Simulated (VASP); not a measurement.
# Vibrations of ZrS2 at several levels of theory

How much do the zone-centre frequencies of ZrS2 depend on the functional? The starting structure is a computed structure from the Materials Project.

Main program and level: VASP 6.6.1; Kohn-Sham DFT with plane waves and PAW; LDA, PBEsol and PBE.

### Step 1. The starting structure

Symmetry: P-3m1, No. 164, trigonal system. Conventional cell: a = 3.691 Å, b = 3.691 Å, c = 6.041 Å, α = 90.00°, β = 90.00°, γ = 120.00°. Zr has 6 S at 2.57 Å nearest. Nearest to S lie 3 Zr at 2.57 Å. Farther neighbours and most contacts between anions are not listed.

Structure file:

```xyz
3
Lattice="3.6914 0.0000 0.0000 -1.8457 3.1968 0.0000 0.0000 0.0000 6.0411" Properties=species:S:1:pos:R:3 pbc="T T T"
Zr    0.0000    0.0000    0.0000
S     0.0000    2.1312    1.4372
S     1.8457    1.0656    4.6038
```

### Step 2. Modes with LDA

LDA, the lowest rung, knows the local density alone. The cell comes from a relaxation at this level, not shown (63.23 Å³).

Contents of INCAR:

```
SYSTEM = ZrS2
PREC = Accurate
ENCUT = 450
EDIFF = 1E-08
NELM = 100
ISMEAR = 0
SIGMA = 0.03
LREAL = .FALSE.
ALGO = Normal
GGA = CA
NBANDS = 18
LORBIT = 11
LWAVE = .FALSE.
LCHARG = .FALSE.
KPAR = 2
IBRION = 8
LEPSILON = .TRUE.
ISIF = 2
```

Contents of POSCAR:

```
ZrS2
1.0
    3.5954420484      0.0000000000      0.0000000000
   -1.7977210242      3.1137441517      0.0000000000
    0.0000000000      0.0000000000      5.6479013631
Zr S
1 2
Direct
    0.0000000000      0.0000000000      0.0000000000
    0.3333333333      0.6666666667      0.2572710924
    0.6666666667      0.3333333333      0.7427289076
```

Contents of KPOINTS:

```
Automatic mesh
0
Gamma
10 10 6
0 0 0
```

The projector-augmented-wave data sets are Zr_sv and S (LDA family, release 64).

Launch:

```sh
> mpirun -np 2 vasp_std
```

The program printed:

```text
[banner, memory and clock lines left out]
running    2 mpi-ranks, on    1 nodes
 distrk:  each k-point on    1 cores,    2 groups
 distr:  one band on    1 cores,    1 groups

 POSCAR found type information on POSCAR ZrS
 POSCAR found :  2 types and       3 ions
 LDA part: xc-table for (Slater(with rela. corr.)+CA(PZ))
 , standard interpolation
 POSCAR, INCAR and KPOINTS ok, starting setup
 FFT: planning ... GRIDC
 FFT: planning ... GRID_SOFT
 FFT: planning ... GRID
 WAVECAR not read
 entering main loop
       N       E                     dE             d eps       ncg     rms          rms(c)
DAV:   1     0.153653856892E+03    0.15365E+03   -0.11282E+04  2592   0.111E+03
DAV:   2    -0.166217947036E+02   -0.17028E+03   -0.16699E+03  3340   0.281E+02
DAV:   3    -0.251370606217E+02   -0.85153E+01   -0.84781E+01  4330   0.573E+01
DAV:   4    -0.253286512605E+02   -0.19159E+00   -0.19144E+00  3682   0.751E+00
DAV:   5    -0.253331613035E+02   -0.45100E-02   -0.45091E-02  4022   0.970E-01    0.176E+01
DAV:   6    -0.234943588441E+02    0.18388E+01   -0.62115E+00  2958   0.141E+01    0.844E+00
DAV:   7    -0.234052034005E+02    0.89155E-01   -0.58114E-01  3724   0.424E+00    0.389E+00
DAV:   8    -0.233991833113E+02    0.60201E-02   -0.82118E-02  3382   0.167E+00    0.714E-01
DAV:   9    -0.233975635181E+02    0.16198E-02   -0.96897E-03  2958   0.679E-01    0.449E-01
DAV:  10    -0.233976467312E+02   -0.83213E-04   -0.19181E-03  3502   0.325E-01    0.312E-01
DAV:  11    -0.233975803183E+02    0.66413E-04   -0.14661E-04  3224   0.968E-02    0.605E-02
DAV:  12    -0.233975816967E+02   -0.13784E-05   -0.29379E-05  3158   0.339E-02    0.261E-02
DAV:  13    -0.233975801537E+02    0.15430E-05   -0.66438E-06  2900   0.146E-02    0.770E-03
DAV:  14    -0.233975801612E+02   -0.75247E-08   -0.30246E-07  3882   0.307E-03    0.238E-03
DAV:  15    -0.233975801564E+02    0.48417E-08   -0.29836E-08  2770   0.106E-03
   1 F= -.23397580E+02 E0= -.23397580E+02  d E =-.181893E-18
 Linear response reoptimize wavefunctions to high precision
DAV:   1    -0.233975801575E+02   -0.11262E-08   -0.87901E-09  3228   0.551E-04
DAV:   2    -0.233975801575E+02   -0.27740E-10   -0.10535E-10  1664   0.732E-05
 Linear response G [H, r] |phi>, progress :
  Direction:   1
       N       E                     dE             d eps       ncg     rms
RMM:   1    -0.943128220354E+02   -0.94313E+02    0.68219E+02  5562   0.164E+02
RMM:   2    -0.902586251950E+02    0.40542E+01   -0.34866E+01  4977   0.316E+01
RMM:   3    -0.920200859862E+02   -0.17615E+01   -0.10939E+01  6224   0.111E+01
RMM:   4    -0.923665362241E+02   -0.34645E+00   -0.31399E+00  6490   0.529E+00
RMM:   5    -0.924371509988E+02   -0.70615E-01   -0.60573E-01  6528   0.218E+00
RMM:   6    -0.924510922709E+02   -0.13941E-01   -0.11939E-01  6609   0.922E-01
RMM:   7    -0.924535774669E+02   -0.24852E-02   -0.18542E-02  6640   0.369E-01
RMM:   8    -0.924540862250E+02   -0.50876E-03   -0.39774E-03  6746   0.161E-01
RMM:   9    -0.924541775955E+02   -0.91370E-04    0.34100E-03  6762   0.744E-02
RMM:  10    -0.924541804988E+02   -0.29033E-05   -0.61236E-03  6829   0.363E-02
RMM:  11    -0.924541889394E+02   -0.84407E-05    0.28522E-05  6790   0.191E-02
RMM:  12    -0.924541833049E+02    0.56345E-05    0.34932E-04  6693   0.105E-02
RMM:  13    -0.924541863527E+02   -0.30478E-05    0.88540E-04  6637   0.663E-03
RMM:  14    -0.924541827218E+02    0.36309E-05    0.55201E-04  6470   0.464E-03
RMM:  15    -0.924541848048E+02   -0.20830E-05   -0.11133E-05  6313   0.374E-03
RMM:  16    -0.924541831910E+02    0.16138E-05    0.12212E-04  6121   0.327E-03
RMM:  17    -0.924541842226E+02   -0.10316E-05   -0.60802E-05  5935   0.304E-03
RMM:  18    -0.924541832950E+02    0.92760E-06    0.91585E-05  5623   0.294E-03
RMM:  19    -0.924541838007E+02   -0.50569E-06   -0.10342E-04  5416   0.288E-03
RMM:  20    -0.924541832273E+02    0.57335E-06    0.76823E-05  5243   0.286E-03
 Linear response G [H, r] |phi>, progress :
  Direction:   2
       N       E                     dE             d eps       ncg     rms
RMM:   1    -0.901629554479E+02   -0.90163E+02    0.73445E+02  5613   0.166E+02
RMM:   2    -0.911292508122E+02   -0.96630E+00   -0.38599E+01  5055   0.329E+01
RMM:   3    -0.929763883846E+02   -0.18471E+01   -0.11898E+01  6278   0.118E+01
RMM:   4    -0.933689240005E+02   -0.39254E+00   -0.32769E+00  6602   0.550E+00
RMM:   5    -0.934458077340E+02   -0.76884E-01   -0.67888E-01  6616   0.232E+00
RMM:   6    -0.934608257879E+02   -0.15018E-01   -0.15284E-01  6727   0.102E+00
RMM:   7    -0.934638062005E+02   -0.29804E-02   -0.17112E-02  6738   0.411E-01
RMM:   8    -0.934643738882E+02   -0.56769E-03    0.55103E-04  6857   0.183E-01
RMM:   9    -0.934645354521E+02   -0.16156E-03    0.33891E-04  6952   0.826E-02
RMM:  10    -0.934645593911E+02   -0.23939E-04    0.35551E-04  6995   0.403E-02
RMM:  11    -0.934645705036E+02   -0.11113E-04    0.59205E-04  6980   0.208E-02
RMM:  12    -0.934645724699E+02   -0.19662E-05    0.97074E-04  6860   0.113E-02
RMM:  13    -0.934645737062E+02   -0.12363E-05    0.28093E-04  6787   0.710E-03
RMM:  14    -0.934645740394E+02   -0.33322E-06    0.21569E-04  6659   0.498E-03
RMM:  15    -0.934645740606E+02   -0.21199E-07    0.10833E-04  6522   0.398E-03
RMM:  16    -0.934645744283E+02   -0.36770E-06    0.54737E-05  6284   0.349E-03
[...]
RMM:  19    -0.658433823460E+00    0.45742E-07   -0.18052E-06 16423   0.116E-03    0.647E-04
 first order change of Fermi-energy   0.15969E-04
 force on displaced ion       1 direction 1 :  -3.905   0.000   0.000
 Born effective charge ion    1 direction 1 :   7.159   0.000   0.000
 Linear response progress:
  Degree of freedom:   2/  4
       N       E                     dE             d eps       ncg     rms          rms(c)
RMM:   1    -0.790805632633E+00   -0.79081E+00    0.31092E+00  2919   0.149E+01
RMM:   2    -0.739054872964E+00    0.51751E-01   -0.18030E-01  4131   0.260E+00    0.234E-01
RMM:   3    -0.741702377231E+00   -0.26475E-02   -0.43702E-02  5117   0.788E-01    0.114E-01
RMM:   4    -0.744834468323E+00   -0.31321E-02   -0.12147E-02  6027   0.286E-01    0.958E-02
RMM:   5    -0.745106233560E+00   -0.27177E-03   -0.22448E-04  6154   0.657E-02    0.507E-02
RMM:   6    -0.745163975335E+00   -0.57742E-04   -0.52118E-05  5869   0.352E-02    0.623E-03
RMM:   7    -0.745147354648E+00    0.16621E-04   -0.14613E-05  6435   0.155E-02    0.307E-03
RMM:   8    -0.745130773843E+00    0.16581E-04   -0.95401E-06  6734   0.940E-03    0.128E-03
RMM:   9    -0.745139427955E+00   -0.86541E-05   -0.92622E-08  6335   0.503E-03    0.223E-04
RMM:  10    -0.745136595800E+00    0.28322E-05    0.25114E-06  6806   0.306E-03    0.220E-04
RMM:  11    -0.745135670362E+00    0.92544E-06   -0.39422E-06  6646   0.211E-03    0.812E-05
RMM:  12    -0.745135431958E+00    0.23840E-06    0.27783E-08  6832   0.154E-03    0.753E-05
RMM:  13    -0.745135057812E+00    0.37415E-06   -0.95483E-07  6829   0.118E-03    0.586E-05
RMM:  14    -0.745134589492E+00    0.46832E-06    0.61122E-08  6712   0.943E-04    0.185E-05
RMM:  15    -0.745134702787E+00   -0.11330E-06    0.11601E-07  6813   0.771E-04    0.122E-05
RMM:  16    -0.745134570345E+00    0.13244E-06   -0.14900E-08  6803   0.642E-04    0.170E-05
RMM:  17    -0.745134603732E+00   -0.33388E-07   -0.31412E-07  6869   0.544E-04    0.376E-05
RMM:  18    -0.745134578894E+00    0.24839E-07    0.38722E-08  6674   0.468E-04    0.420E-05
RMM:  19    -0.745134573838E+00    0.50560E-08   -0.15406E-07  6616   0.406E-04    0.569E-05
RMM:  20    -0.745134564109E+00    0.97283E-08   -0.37847E-07  6506   0.358E-04    0.604E-05
RMM:  21    -0.745134547123E+00    0.16986E-07   -0.16767E-07  6591   0.316E-04    0.663E-05
RMM:  22    -0.745134585067E+00   -0.37943E-07   -0.30606E-07  6323   0.283E-04    0.787E-05
RMM:  23    -0.745134457156E+00    0.12791E-06   -0.35601E-07  6089   0.258E-04    0.678E-05
 first order change of Fermi-energy   0.14389E-02
 force on displaced ion       1 direction 3 :   0.000  -0.000 -14.790
 Born effective charge ion    1 direction 3 :   0.000   0.000   2.247
 Linear response progress:
  Degree of freedom:   3/  4
       N       E                     dE             d eps       ncg     rms          rms(c)
RMM:   1    -0.115685031603E+00   -0.11569E+00   -0.12847E-01 28345   0.177E+00
RMM:   2    -0.102519825767E+00    0.13165E-01   -0.10424E-02 21691   0.525E-01    0.136E-01
RMM:   3    -0.103022775824E+00   -0.50295E-03   -0.11698E-03 22983   0.176E-01    0.670E-02
RMM:   4    -0.103569410695E+00   -0.54663E-03   -0.46432E-04 23110   0.931E-02    0.184E-02
RMM:   5    -0.103582218882E+00   -0.12808E-04   -0.11946E-04 26496   0.365E-02    0.126E-02
RMM:   6    -0.103587190739E+00   -0.49719E-05   -0.17786E-05 26913   0.147E-02    0.407E-03
RMM:   7    -0.103596297602E+00   -0.91069E-05   -0.21999E-05 27193   0.642E-03    0.214E-03
RMM:   8    -0.103604175035E+00   -0.78774E-05   -0.11244E-05 27814   0.335E-03    0.527E-04
RMM:   9    -0.103600974834E+00    0.32002E-05   -0.43258E-06 28519   0.154E-03    0.294E-04
RMM:  10    -0.103602285946E+00   -0.13111E-05   -0.86322E-06 28426   0.833E-04    0.108E-04
RMM:  11    -0.103602534617E+00   -0.24867E-06   -0.59201E-07 29660   0.435E-04    0.653E-05
RMM:  12    -0.103602674965E+00   -0.14035E-06   -0.19143E-06 28066   0.244E-04    0.184E-05
RMM:  13    -0.103602608299E+00    0.66667E-07   -0.47996E-07 29371   0.153E-04    0.130E-05
RMM:  14    -0.103602669616E+00   -0.61317E-07   -0.55811E-07 28303   0.110E-04    0.432E-06
RMM:  15    -0.103602698081E+00   -0.28465E-07   -0.14391E-07 29352   0.855E-05    0.177E-06
RMM:  16    -0.103602704066E+00   -0.59849E-08   -0.15002E-07 28093   0.730E-05    0.182E-06
RMM:  17    -0.103602697758E+00    0.63076E-08   -0.45754E-08 27613   0.667E-05    0.953E-07
 first order change of Fermi-energy  -0.38924E-05
 force on displaced ion       2 direction 1 :  -4.770   0.001   0.000
 Born effective charge ion    2 direction 1 :  -3.608   0.000  -0.000
 Linear response progress:
  Degree of freedom:   4/  4
       N       E                     dE             d eps       ncg     rms          rms(c)
RMM:   1    -0.136590219224E+00   -0.13659E+00   -0.12259E-01  6565   0.176E+00
RMM:   2    -0.122078231050E+00    0.14512E-01   -0.10544E-02  4985   0.518E-01    0.242E-01
RMM:   3    -0.122397837240E+00   -0.31961E-03   -0.11853E-03  5132   0.176E-01    0.141E-01
RMM:   4    -0.122659211266E+00   -0.26137E-03   -0.30977E-04  5543   0.706E-02    0.614E-02
RMM:   5    -0.122811658347E+00   -0.15245E-03   -0.71801E-05  5793   0.358E-02    0.135E-02
RMM:   6    -0.122785236752E+00    0.26422E-04   -0.19841E-05  6053   0.157E-02    0.629E-03
RMM:   7    -0.122775321236E+00    0.99155E-05   -0.15581E-05  6109   0.789E-03    0.248E-03
RMM:   8    -0.122778974246E+00   -0.36530E-05   -0.22162E-05  6337   0.359E-03    0.927E-04
RMM:   9    -0.122780106370E+00   -0.11321E-05   -0.60488E-06  6367   0.166E-03    0.395E-04
RMM:  10    -0.122781409945E+00   -0.13036E-05   -0.64279E-08  6259   0.956E-04    0.238E-04
RMM:  11    -0.122780834897E+00    0.57505E-06    0.42910E-07  6412   0.504E-04    0.835E-05
RMM:  12    -0.122780941733E+00   -0.10684E-06   -0.19025E-06  6460   0.276E-04    0.560E-05
RMM:  13    -0.122780943990E+00   -0.22561E-08   -0.33973E-07  6697   0.155E-04    0.294E-05
RMM:  14    -0.122780929656E+00    0.14334E-07   -0.26782E-07  6292   0.101E-04    0.119E-05
RMM:  15    -0.122780970054E+00   -0.40399E-07   -0.82976E-08  6335   0.822E-05    0.420E-06
RMM:  16    -0.122780968542E+00    0.15125E-08    0.62102E-09  6442   0.662E-05    0.196E-06
 first order change of Fermi-energy  -0.49442E+00
 force on displaced ion       2 direction 3 :  -0.000   0.000  -9.769
 Born effective charge ion    2 direction 3 :   0.000   0.000  -1.126
 Born effective charges drift removed
 Linear response finished
```

Wall time 15 min (2 MPI ranks of AMD EPYC 9R45, shared host); peak memory 1.3 GiB; 31 min of CPU time.

The logs omit lines about the potential files and the build; timing stands in the text.

[end of part 1 of 3]

[Lines on the potential files, build, host, timing and source positions are cut from VASP's logs without a mark.]

[Logs are printed without paths, hosts, clocks, repeated set-up lines and the standing remarks that a program may print on its own settings, such as how far it seeks lower states.]

[Hosts, paths, dates, database ids (printed as entryN), source tags and the programs' standing remarks are cut or masked in the printed files.]
